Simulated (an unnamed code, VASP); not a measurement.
# LaRhO3 in two plane-wave programs, part 2 of 2

One calculation is typed for both programs; each brings its own data sets. How far apart do they land? The cell is taken from a series of runs on this material, whose earlier steps may have relaxed, scaled, displaced or heated it; both programs get it as it stands.

VASP 6.6.1 and the unnamed code.

So far: Starting point; VASP: single point, LDA.

**3. The unnamed code: single point, LDA**

Level of this step: the unnamed code beside VASP: Kohn-Sham DFT, plane waves, LDA (unnamed code).

The unnamed code runs on its default PAW (the set named soft_2) files.

The same cell, functional (in two slightly different forms) and mesh now go to the unnamed code, which takes its cutoff from its data sets.

File input.yaml:

```yaml
crystal:
  lattice:
    - [5.7005, 0.0, 0.0]
    - [0.0, 7.8968, 0.0]
    - [0.0, 0.0, 5.5242]
  atoms:
    - { symbol: La, position: [0.44296, 0.25, 0.51397] }
    - { symbol: La, position: [0.05704, 0.75, 0.01397] }
    - { symbol: La, position: [0.94296, 0.25, 0.98603] }
    - { symbol: La, position: [0.55704, 0.75, 0.48603] }
    - { symbol: Rh, position: [0.0, 0.0, 0.5] }
    - { symbol: Rh, position: [0.5, 0.0, 0.0] }
    - { symbol: Rh, position: [0.5, 0.5, 0.0] }
    - { symbol: Rh, position: [0.0, 0.5, 0.5] }
    - { symbol: O, position: [0.2022, 0.0475, 0.803] }
    - { symbol: O, position: [0.2978, 0.9525, 0.303] }
    - { symbol: O, position: [0.7022, 0.4525, 0.697] }
    - { symbol: O, position: [0.7978, 0.5475, 0.197] }
    - { symbol: O, position: [0.7978, 0.9525, 0.197] }
    - { symbol: O, position: [0.7022, 0.0475, 0.697] }
    - { symbol: O, position: [0.2978, 0.5475, 0.303] }
    - { symbol: O, position: [0.2022, 0.4525, 0.803] }
    - { symbol: O, position: [0.0204, 0.25, 0.4082] }
    - { symbol: O, position: [0.4796, 0.75, 0.9082] }
    - { symbol: O, position: [0.5204, 0.25, 0.0918] }
    - { symbol: O, position: [0.9796, 0.75, 0.5918] }
kpoints:
  mp_grid: { grid: [4, 4, 4] }
hamiltonian:
  xc: lda
scf:
  occupations: { method: fixed }
  n_extra_bands: 170
output:
  optics: { e_range: [0, 25], de: 0.1, sigma: 0.2 }
```

Run with:

```console
dft run input.yaml --threads 24 --pin off --max-ram 82944MiB --backend cuda --events-out ev --progress --plain --runs-dir out --devices 1 --max-vram 78GiB
```

Numbers of over 12 decimals in the logs are rounded to 6 here.

Output:

```text
scf.n_extra_bands = 170 over 92 filled bands (N_el = 184.0): the run solves 262 bands
GPUs: using 1 of 1 available (devices: 1).
Engine: dft, aarch64-unknown-linux-gnu
Pseudopotentials: kind: paw
Pseudopotential: La, paw, valence charge 11, recommended cutoff 420 eV (normal), La.paw
Pseudopotential: Rh, paw, valence charge 17, recommended cutoff 420 eV (normal), Rh.paw
Pseudopotential: O, paw, valence charge 6, recommended cutoff 420 eV (normal), O.paw
Functional definition: SPW92
  exchange = slater_x
  correlation = pw_c
concurrent solve slots: 14 of 24 are kept, ahead of what memory takes: no pass of the eigensolver takes more rounds on 14
[...]
Crystal: 20 atoms, lattice volume = 248.676 Å³
Basis set: ecut = 420 eV, 4875 PW (Γ)
Bands: 262, of which v1, the nominal top of the filled ones, is band 92 counted from 1 (91 counted from 0)
Symmetry: 8 space group operations
Space group: Pnma (ITA 62), of the structure as read, at distance tolerance 6.3e-5 Å
k-points: 27 of 64
Non-local potential: La, projectors of the file, l = 0: 3, l = 1: 2, l = 2: 2, l = 3: 3
Non-local potential: Rh, projectors of the file, l = 0: 3, l = 1: 2, l = 2: 2, l = 3: 1
Non-local potential: O, projectors of the file, l = 0: 2, l = 1: 2, l = 2: 1
PAW form: soft (Blöchl's): semilocal exchange-correlation on the pseudo side does not see the compensation charge
PAW frozen core: La, regenerated for the run's functional, and the local potential with it (the file was generated under x = pbe(κ = 0.804, μ = 0.219515), c = pbe(β = 0.066725))
PAW frozen core: Rh, regenerated for the run's functional, and the local potential with it (the file was generated under x = pbe(κ = 0.804, μ = 0.219515), c = pbe(β = 0.066725))
PAW frozen core: O, regenerated for the run's functional, and the local potential with it (the file was generated under x = pbe(κ = 0.804, μ = 0.219515), c = pbe(β = 0.066725))
PAW one-centre angular grid: La, 590 points (default); XC on 64 Gauss nodes
PAW one-centre angular grid: Rh, 590 points (default); XC on 64 Gauss nodes
PAW one-centre angular grid: O, 110 points (default); XC on 64 Gauss nodes
Initial density: superposition of atomic densities (neutral atoms: chi_scale 0, normalization atom), corrected by the library's trained network
Initial wavefunctions: pseudopotential atomic-orbital guess
[...]
Functional: x = slater, c = lda
SCF iter   1: F=—  HF=-56096.531272 eV  |F-HF|=—  |Δ(HF+E_count)|=         —  Δρ=1.83e-2  dr2=7.25e-1  ethr=1.77e-3  ⟨swp⟩=4.1  Hψ=22405  notcnv=0  defer=4481
preconditioner: auto → Resta (q_TF=auto, 2.595 Å⁻¹)  ε∞=2.3  [insulator: Δε(μ)=0.559 eV  Ē_g=24.448 eV  n_scr=66 (ndim 8)  ℏωp=28.3 eV  f_vac=0.000  ε∞_Penn≈2.3]
SCF iter   2: F=—  HF=-56096.381026 eV  |F-HF|=—  |Δ(HF+E_count)|=   1.50e-1  Δρ=8.93e-3  dr2=1.24e-1  ethr=3.94e-4  ⟨swp⟩=2.0  Hψ=8224  notcnv=0  defer=4520
SCF iter   3: F=—  HF=-56096.357278 eV  |F-HF|=—  |Δ(HF+E_count)|=   2.37e-2  Δρ=3.48e-3  dr2=1.82e-2  ethr=6.76e-5  ⟨swp⟩=2.0  Hψ=4147  notcnv=0  defer=4523
SCF iter   4: F=—  HF=-56096.353629 eV  |F-HF|=—  |Δ(HF+E_count)|=   3.65e-3  Δρ=1.62e-3  dr2=2.62e-3  ethr=9.89e-6  ⟨swp⟩=2.0  Hψ=4737  notcnv=0  defer=4530
SCF iter   5: F=—  HF=-56096.353126 eV  |F-HF|=—  |Δ(HF+E_count)|=   5.03e-4  Δρ=2.34e-4  dr2=8.40e-5  ethr=1.43e-6  ⟨swp⟩=2.3  Hψ=5063  notcnv=0  defer=4448
SCF iter   6: F=—  HF=-56096.351863 eV  |F-HF|=—  |Δ(HF+E_count)|=   1.26e-3  Δρ=1.23e-4  dr2=3.14e-5  ethr=4.57e-8  ⟨swp⟩=2.1  Hψ=4339  notcnv=0  defer=4448
[...]
SCF iter   9: F=—  HF=-56096.352252 eV  |F-HF|=—  |Δ(HF+E_count)|=   4.28e-9  Δρ=9.16e-7  dr2=1.11e-9  ethr=2.80e-11  ⟨swp⟩=2.0  Hψ=4274  notcnv=0  defer=4448
SCF iter  10: F=—  HF=-56096.352252 eV  |F-HF|=—  |Δ(HF+E_count)|=  8.00e-10  Δρ=1.62e-7  dr2=3.91e-11  ethr=1.00e-12  ⟨swp⟩=1.7  Hψ=3390  notcnv=0  defer=4448
SCF iter  11: F=-56096.352252 eV  HF=-56096.352252 eV  |F-HF|=2.18e-11  |Δ(HF+E_count)|=    0.00e0  Δρ=5.42e-8  dr2=4.36e-12  ethr=1.00e-12  ⟨swp⟩=13.4  Hψ=50832  notcnv=0
SCF 1 converged in 11 iterations: F = -56096.352252 eV  dr2 = 4.36e-12
[...]
SCF converged after 11 iterations
[...]
k-point 26: bands = ["-65.2302", "-65.2302", "-65.2302", "-65.2302", "-33.2161", "-33.2161", "-33.2161", "-33.2161", "-33.2051", "-33.2051", "-33.2051", "-33.2051", "-33.1721", "-33.1721", "-33.1721", "-33.1721", "-17.6461", "-17.6461", "-17.6461", "-17.6461", "-5.5374", "-5.5374", "-5.5374", "-5.5374", "-4.6388", "-4.6388", "-4.6388", "-4.6388", "-4.3054", "-4.3054", "-4.3054", "-4.3054", "-1.3112", "-1.3112", "-1 [...]
```

The job ended after 20 s (1 × NVIDIA GB200 (shared by up to 2 runs) with 24 threads of Arm Neoverse V2, shared host; peak memory 8.9 GiB).

**4. Side by side**

Known differences besides the potentials themselves: fixed occupations in the unnamed code, narrow Gaussian smearing in VASP; the data sets hold 184 valence electrons in the unnamed code (on its default PAW (the set named soft_2) files) and 176 in VASP; the cutoff is 420 eV in the unnamed code and 520 eV in VASP; VASP's log shows a relativistic correction to its local exchange, the unnamed code's none. Total energies have different zeros and are not compared.

The two programs side by side:

```csv
quantity,unnamed code,VASP,difference
gap on the k mesh (eV),0.525,0.517,+0.008
```

A gap on the mesh is an upper bound, since the band edges may lie between its points.

**5. Results**

| Quantity | Value |
| --- | --- |
| difference in gap on the k mesh (single point, LDA) | 0.0078 eV |

What this shows: The difference in gap on the k mesh is 0.0078 eV (single point, LDA), within the 0.08 eV picked in this series as the mark of a large difference. The data sets hold unlike numbers of valence electrons (184 in the unnamed code and 176 in VASP), so part of the differences may come from the potentials. How closely two codes agree says nothing of how well the functional describes the real material.

[Lines on the potential files, build, host, timing and source positions are cut from VASP's logs without a mark.]

[Logs are printed without paths, hosts, clocks, repeated set-up lines and the standing remarks that a program may print on its own settings, such as how far it seeks lower states.]

[Hosts, paths, dates, database ids (printed as entryN), source tags and the programs' standing remarks are cut or masked in the printed files.]

[VASP runs that did not converge can be left out without a line of their own.]
